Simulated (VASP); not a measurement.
# Gap of HfO2, level by level, part 6 of 6

How does the gap of HfO2 depend on the functional? The start is a cell from a database of measured crystal structures.

VASP 6.6.1, plane waves and PAW; the level of theory is named at each step.

So far, least gap on mesh and path (eV): step 2 (bands, level LDA, k 3×3×3) 3.93; step 7 (bands, level AM05, k 3×3×3) 4.04; step 8 (bands, level BLYP, k 3×3×3) 4.16; step 10 (bands, level HSE06, k 3×3×3) 5.69; step 11 (bands, level PBE + SOC) 4.09.

### 12. Bands with TB-mBJ + SOC

This step: TB-mBJ, spin-orbit coupling; plane waves and PAW (Hf_pv, O) (VASP 6.6.1).

File INCAR:

```
SYSTEM = HfO2
PREC = Accurate
ENCUT = 520
EDIFF = 1E-06
NELM = 150
ISMEAR = 0
SIGMA = 0.02
LREAL = .FALSE.
ALGO = Normal
METAGGA = MBJ
LASPH = .TRUE.
LNONCOLLINEAR = .TRUE.
MAGMOM = 0 0 0 0 0 0 0 0 0 0 0 0 0 0 0 0 0 0 0 0 0 0 0 0 0 0 0 0 0 0 0 0 0 0 0 0
NBANDS = 112
GGA_COMPAT = .FALSE.
LSORBIT = .TRUE.
LMAXMIX = 4
LORBIT = 11
LWAVE = .FALSE.
LCHARG = .FALSE.
KPAR = 8
```

File POSCAR:

```
HfO2
1.0
    5.1180000000      0.0000000000      0.0000000000
    0.0000000000      5.1857000000      0.0000000000
   -0.8586630598      0.0000000000      5.2138671406
Hf O
4 8
Direct
    0.2755000000      0.0397000000      0.2080000000
    0.7245000000      0.5397000000      0.2920000000
    0.7245000000      0.9603000000      0.7920000000
    0.2755000000      0.4603000000      0.7080000000
    0.4487000000      0.7581000000      0.4801000000
    0.5513000000      0.2581000000      0.0199000000
    0.5513000000      0.2419000000      0.5199000000
    0.4487000000      0.7419000000      0.9801000000
    0.0742000000      0.3316000000      0.3467000000
    0.9258000000      0.8316000000      0.1533000000
    0.9258000000      0.6684000000      0.6533000000
    0.0742000000      0.1684000000      0.8467000000
```

File KPOINTS:

```
Automatic mesh
0
Gamma
4 4 4
0 0 0
```

File KPOINTS_OPT:

```
Line mode
12
Line-mode
Reciprocal
  0.00000000   0.00000000   0.00000000 GAMMA
  0.00000000   0.00000000   0.50000000 Y

  0.00000000   0.00000000   0.50000000 Y
 -0.43273102   0.00000000   0.57260065 H

 -0.43273102   0.00000000   0.57260065 H
 -0.50000000   0.00000000   0.50000000 C

 -0.50000000   0.00000000   0.50000000 C
 -0.50000000   0.50000000   0.50000000 E

 -0.50000000   0.50000000   0.50000000 E
 -0.56726898   0.50000000   0.42739935 M1

 -0.56726898   0.50000000   0.42739935 M1
 -0.50000000   0.50000000   0.00000000 A

 -0.50000000   0.50000000   0.00000000 A
 -0.50000000   0.00000000   0.00000000 X

 -0.50000000   0.00000000   0.00000000 X
 -0.56726898   0.00000000   0.42739935 H1

 -0.43273102   0.50000000   0.57260065 M
  0.00000000   0.50000000   0.50000000 D

  0.00000000   0.50000000   0.50000000 D
  0.00000000   0.50000000   0.00000000 Z

  0.00000000   0.00000000   0.50000000 Y
  0.00000000   0.50000000   0.50000000 D
```

Potentials, in the order of the species: Hf_pv and O (PBE family, release 64).

On the command line:

```console
$ mpirun -np 8 vasp_ncl
```

Output:

```text
[banner, memory and clock lines left out]
running    8 mpi-ranks, on    1 nodes
[...]
[... a notice as in an earlier step ...]

 [... a notice as in an earlier step ...]

 LDA part: xc-table for (None), standard interpolation
 POSCAR, INCAR and KPOINTS ok, starting setup
[...]
entering main loop
       N       E                     dE             d eps       ncg     rms          rms(c)
DAV:   1     0.379728643776E+04    0.37973E+04   -0.49351E+04  6720   0.157E+03
DAV:   2     0.310738065547E+04   -0.68991E+03   -0.65845E+03  8112   0.418E+02
DAV:   3     0.306238417423E+04   -0.44996E+02   -0.44687E+02  8008   0.968E+01
DAV:   4     0.306154893406E+04   -0.83524E+00   -0.83236E+00  8072   0.138E+01
[...]
DAV:  75     0.308839795917E+04    0.22590E-05    0.26109E-10  3432   0.365E-06    0.271E-06
DAV:  76     0.308839796025E+04    0.10766E-05    0.22978E-10  3432   0.206E-06    0.208E-06
DAV:  77     0.308839796049E+04    0.24111E-06    0.29207E-10  3432   0.987E-07
   1 F= 0.30883980E+04 E0= 0.30883980E+04  d E =-.133276E-11  mag=     0.0000     0.0000     0.0000
 Start KPOINTS_OPT (optional k-point list driver)
k-point batch [1-30\132]
       N       E                     dE             ncg
DAV:   1    -0.388252152459E+03   -0.40675E+05     6720
DAV:   2    -0.207505828578E+05   -0.20362E+05     7920
DAV:   3    -0.221286901224E+05   -0.13781E+04     7992
DAV:   4    -0.221675097395E+05   -0.38820E+02     8376
DAV:   5    -0.221691412031E+05   -0.16315E+01     9296
DAV:   6    -0.221691625050E+05   -0.21302E-01     8528
DAV:   7    -0.221691635076E+05   -0.10027E-02     9192
DAV:   8    -0.221691635261E+05   -0.18477E-04     7544
DAV:   9    -0.221691635269E+05   -0.82210E-06     5368
[...]
k-point batch [121-132\132]
       N       E                     dE             ncg
DAV:   1     0.348892654904E+05   -0.21550E+05     2688
DAV:   2     0.266757515989E+05   -0.82135E+04     3184
DAV:   3     0.261170287750E+05   -0.55872E+03     3216
DAV:   4     0.261026073832E+05   -0.14421E+02     3352
DAV:   5     0.261019856609E+05   -0.62172E+00     3712
DAV:   6     0.261019776102E+05   -0.80507E-02     3448
DAV:   7     0.261019773073E+05   -0.30286E-03     3688
DAV:   8     0.261019773015E+05   -0.58144E-05     2992
DAV:   9     0.261019773012E+05   -0.23183E-06     2112
```

It took 34 min on 8 MPI ranks of Intel Xeon Platinum 8259CL at 2.50GHz (Skylake/Cascade Lake), shared host; peak memory 11 GiB; 4.5 h of CPU time.

OUTCAR, selected parts (step 12):

```text
  Total      -92.3590576    -94.7176791    -92.7055798      0.0000000      0.0000000     -1.7818984
  in kB    -1069.3563304  -1096.6650412  -1073.3684513      0.0000000      0.0000000    -20.6312661
  external PRESSURE =   -1079.7966076 kB  Pullay stress =       0.0000000 kB

 POSITION                                       TOTAL-FORCE (eV/Angst)
 -----------------------------------------------------------------------------------
      1.23141      0.20587      1.08448        -0.060075      0.109628     -0.445370
      3.45726      2.79872      1.52245         0.060075      0.109628      0.445370
      3.02793      4.97983      4.12938         0.060075     -0.109628      0.445370
      0.80208      2.38698      3.69142        -0.060075     -0.109628     -0.445370
      1.88420      3.93128      2.50318        -0.390031     -0.128438      0.131041
      2.80447      1.33843      0.10376         0.390031     -0.128438     -0.131041
      2.37513      1.25442      2.71069         0.390031      0.128438     -0.131041
      1.45487      3.84727      5.11011        -0.390031      0.128438      0.131041
      0.08206      1.71958      1.80765        -0.438491      0.253614     -0.301070
      4.60661      4.31243      0.79929         0.438491      0.253614      0.301070
      4.17728      3.46612      3.40622         0.438491     -0.253614      0.301070
     -0.34727      0.87327      4.41458        -0.438491     -0.253614     -0.301070
 -----------------------------------------------------------------------------------
    total drift:                                0.000000     -0.000000      0.000000

  FREE ENERGIE OF THE ION-ELECTRON SYSTEM (eV)
  ---------------------------------------------------
[...]
1       -0.000   0.000  -0.000  -0.000
    2        0.000  -0.000   0.000   0.000
    3       -0.000   0.000  -0.000  -0.000
    4        0.000  -0.000   0.000   0.000
    5       -0.000   0.000   0.000   0.000
    6        0.000  -0.000   0.000  -0.000
    7       -0.000   0.000   0.000   0.000
    8        0.000  -0.000   0.000  -0.000
    9        0.000  -0.000   0.000  -0.000
   10       -0.000   0.000   0.000   0.000
   11        0.000  -0.000   0.000  -0.000
   12       -0.000   0.000   0.000   0.000
--------------------------------------------------
tot         -0.000   0.000  -0.000  -0.000

 magnetization (y)
# of ion       s       p       d       tot
------------------------------------------
    1        0.000  -0.000   0.000   0.000
    2        0.000  -0.000   0.000   0.000
    3        0.000  -0.000   0.000   0.000
    4        0.000  -0.000   0.000   0.000
    5       -0.000  -0.000   0.000  -0.000
    6       -0.000  -0.000   0.000  -0.000
    7       -0.000  -0.000   0.000  -0.000
    8       -0.000  -0.000   0.000  -0.000
    9        0.000  -0.000   0.000  -0.000
   10        0.000  -0.000   0.000  -0.000
   11        0.000  -0.000   0.000  -0.000
   12        0.000  -0.000   0.000  -0.000
--------------------------------------------------
tot          0.000  -0.000   0.000  -0.000

 magnetization (z)
# of ion       s       p       d       tot
------------------------------------------
    1        0.000   0.000  -0.000   0.000
    2       -0.000  -0.000   0.000  -0.000
    3        0.000   0.000  -0.000   0.000
    4       -0.000  -0.000   0.000  -0.000
    5       -0.000   0.000   0.000   0.000
    6        0.000  -0.000   0.000  -0.000
    7       -0.000   0.000   0.000   0.000
    8        0.000  -0.000   0.000  -0.000
    9       -0.000   0.000   0.000   0.000
   10        0.000  -0.000   0.000  -0.000
   11       -0.000   0.000   0.000   0.000
   12        0.000  -0.000   0.000  -0.000
--------------------------------------------------
tot         -0.000  -0.000   0.000   0.000

[... 2 parts as in an earlier step ...]

[... 1 further part left out ...]
[key lines of the parts left out:]
E-fermi :   4.0389
```

Electronic bands along the path, in eV, zero at the valence-band top; v1 is the highest filled band, c1 the lowest empty one:

```tsv
point	v4	v3	v2	v1	c1	c2	c3	c4
Γ	-0.24	-0.24	0.00	0.00	6.24	6.24	6.59	6.59
0.55 of the way	-0.41	-0.41	-0.23	-0.23	6.28	6.28	6.50	6.50
Y	-0.45	-0.45	-0.45	-0.45	6.36	6.36	6.36	6.36
0.45 of the way	-0.46	-0.46	-0.40	-0.40	6.12	6.12	6.33	6.33
H	-0.62	-0.62	-0.32	-0.32	5.92	5.92	6.12	6.12
0.45 of the way	-0.54	-0.54	-0.38	-0.38	5.96	5.96	6.07	6.07
C	-0.46	-0.46	-0.46	-0.46	6.01	6.01	6.01	6.01
0.45 of the way	-0.57	-0.57	-0.56	-0.56	6.03	6.03	6.07	6.07
E	-0.74	-0.74	-0.67	-0.67	6.19	6.19	6.23	6.23
0.45 of the way	-0.73	-0.73	-0.67	-0.67	6.19	6.19	6.23	6.23
M1	-0.70	-0.70	-0.65	-0.65	6.20	6.20	6.23	6.23
0.45 of the way	-0.65	-0.65	-0.63	-0.63	6.25	6.25	6.27	6.27
A	-0.55	-0.55	-0.55	-0.55	6.30	6.30	6.30	6.30
0.45 of the way	-0.59	-0.59	-0.32	-0.32	5.99	5.99	6.28	6.28
X	-0.47	-0.47	-0.07	-0.07	5.70	5.70	6.64	6.64
0.45 of the way	-0.52	-0.52	-0.06	-0.06	5.75	5.75	6.44	6.44
H1	-0.62	-0.62	-0.32	-0.32	5.92	5.92	6.12	6.12
jump to M	-0.70	-0.70	-0.65	-0.65	6.20	6.20	6.23	6.23
0.45 of the way	-0.65	-0.65	-0.60	-0.60	6.28	6.28	6.28	6.28
D	-0.66	-0.66	-0.63	-0.63	6.47	6.47	6.53	6.53
0.45 of the way	-0.55	-0.55	-0.54	-0.54	6.51	6.51	6.56	6.56
Z	-0.46	-0.46	-0.46	-0.46	6.58	6.58	6.58	6.58
jump to Y	-0.45	-0.45	-0.45	-0.45	6.36	6.36	6.36	6.36
0.45 of the way	-0.55	-0.55	-0.55	-0.55	6.39	6.39	6.43	6.43
D	-0.66	-0.66	-0.63	-0.63	6.47	6.47	6.53	6.53
```

Of the projections kept (Hf, O), the largest for each band there; the rest of the weight can lie on other orbitals:

```tsv
point	v4	v3	v2	v1	c1	c2	c3	c4
Γ	O 0.92	O 0.92	O 1.00	O 1.00	Hf 0.97	Hf 0.97	Hf 0.98	Hf 0.98
Y	O 0.94	O 0.94	O 0.94	O 0.94	Hf 0.90	Hf 0.90	Hf 0.90	Hf 0.90
H	O 0.90	O 0.90	O 0.95	O 0.95	Hf 0.92	Hf 0.92	Hf 0.93	Hf 0.93
C	O 0.93	O 0.93	O 0.93	O 0.93	Hf 0.92	Hf 0.92	Hf 0.92	Hf 0.92
E	O 0.88	O 0.88	O 0.89	O 0.89	Hf 0.90	Hf 0.90	Hf 0.91	Hf 0.91
M1	O 0.89	O 0.89	O 0.89	O 0.89	Hf 0.90	Hf 0.90	Hf 0.91	Hf 0.91
```

The gap is 5.70 eV, indirect, from Γ to X. Against TB-mBJ that is -0.04 eV, on another mesh; this run took 7.7 times the core time.

### 13. The ladder as a table

This step: ladder of functionals on one cell; plane waves and PAW (VASP 6.6.1).

No new run; the numbers come from the runs before.

A gap of 0 means none; cost is the wall time of each run, as given at its step, times its ranks, without the set-up around it. Results by level, by row:

```tsv
level	gap (eV)	least direct gap (eV)	pressure (GPa)	cost (core minutes)
LDA	3.931	4.004	-9.8	18.1
PBEsol	4.009	4.082	-4.6	17.6
PBE	4.113	4.184	2.66	16.9
r2SCAN	4.62	4.688	-3.1	44.4
TB-mBJ	5.736	5.797	-	35.3
AM05	4.036	4.108	-4.56	18.1
BLYP	4.156	4.224	9.57	18.1
HSE06	5.691	5.766	-	684
PBE + SOC	4.088	4.157	2.77	91.9
TB-mBJ + SOC	5.696	5.757	-	271
```

### 14. What came out

```yaml
gap_lda: 3.93 eV
gap_pbesol: 4.01 eV
gap_pbe: 4.11 eV
gap_r2scan: 4.62 eV
gap_tb_mbj: 5.74 eV
gap_am05: 4.04 eV
gap_blyp: 4.16 eV
gap_hse06: 5.69 eV
gap_pbe_soc: 4.09 eV
gap_tb_mbj_soc: 5.70 eV
```

For HfO2, without spin-orbit coupling, the functional decides between a gap of 3.93 eV (LDA) and 5.74 eV (TB-mBJ), while across these levels the cost spans a factor of 40. HSE06 moves the gap by +1.58 eV from PBE, at about 40 times the core time, though on fewer points of the path. Spin-orbit coupling changes the PBE gap by -0.02 eV (the two runs use different meshes). Adding the spin-orbit shift of PBE (-0.02 eV) to levels run without it gives estimates of 5.67 eV for HSE06; the shift need not carry over unchanged. TB-mBJ lands +0.04 eV from HSE06 at 5.2 % of its cost. All levels use one geometry, and one mesh but for spin-orbit runs, kept coarse to afford the hybrids, so no gap here is fully converged. Costs come from a shared host, and the hybrids use PRECFOCK = Fast. These are single-particle gaps of a static lattice, without excitons or temperature.

[Lines on the potential files, build, host, timing and source positions are cut from VASP's logs without a mark.]

[Logs are printed without paths, hosts, clocks, repeated set-up lines and the standing remarks that a program may print on its own settings, such as how far it seeks lower states.]

[Hosts, paths, dates, database ids (printed as entryN), source tags and the programs' standing remarks are cut or masked in the printed files.]

[A measured line is paired with the nearest computed mode of its activity, which favours agreement.]

[In band tables of VASP the shares of atoms and orbitals are scaled to a sum of 1 inside the atoms' spheres.]
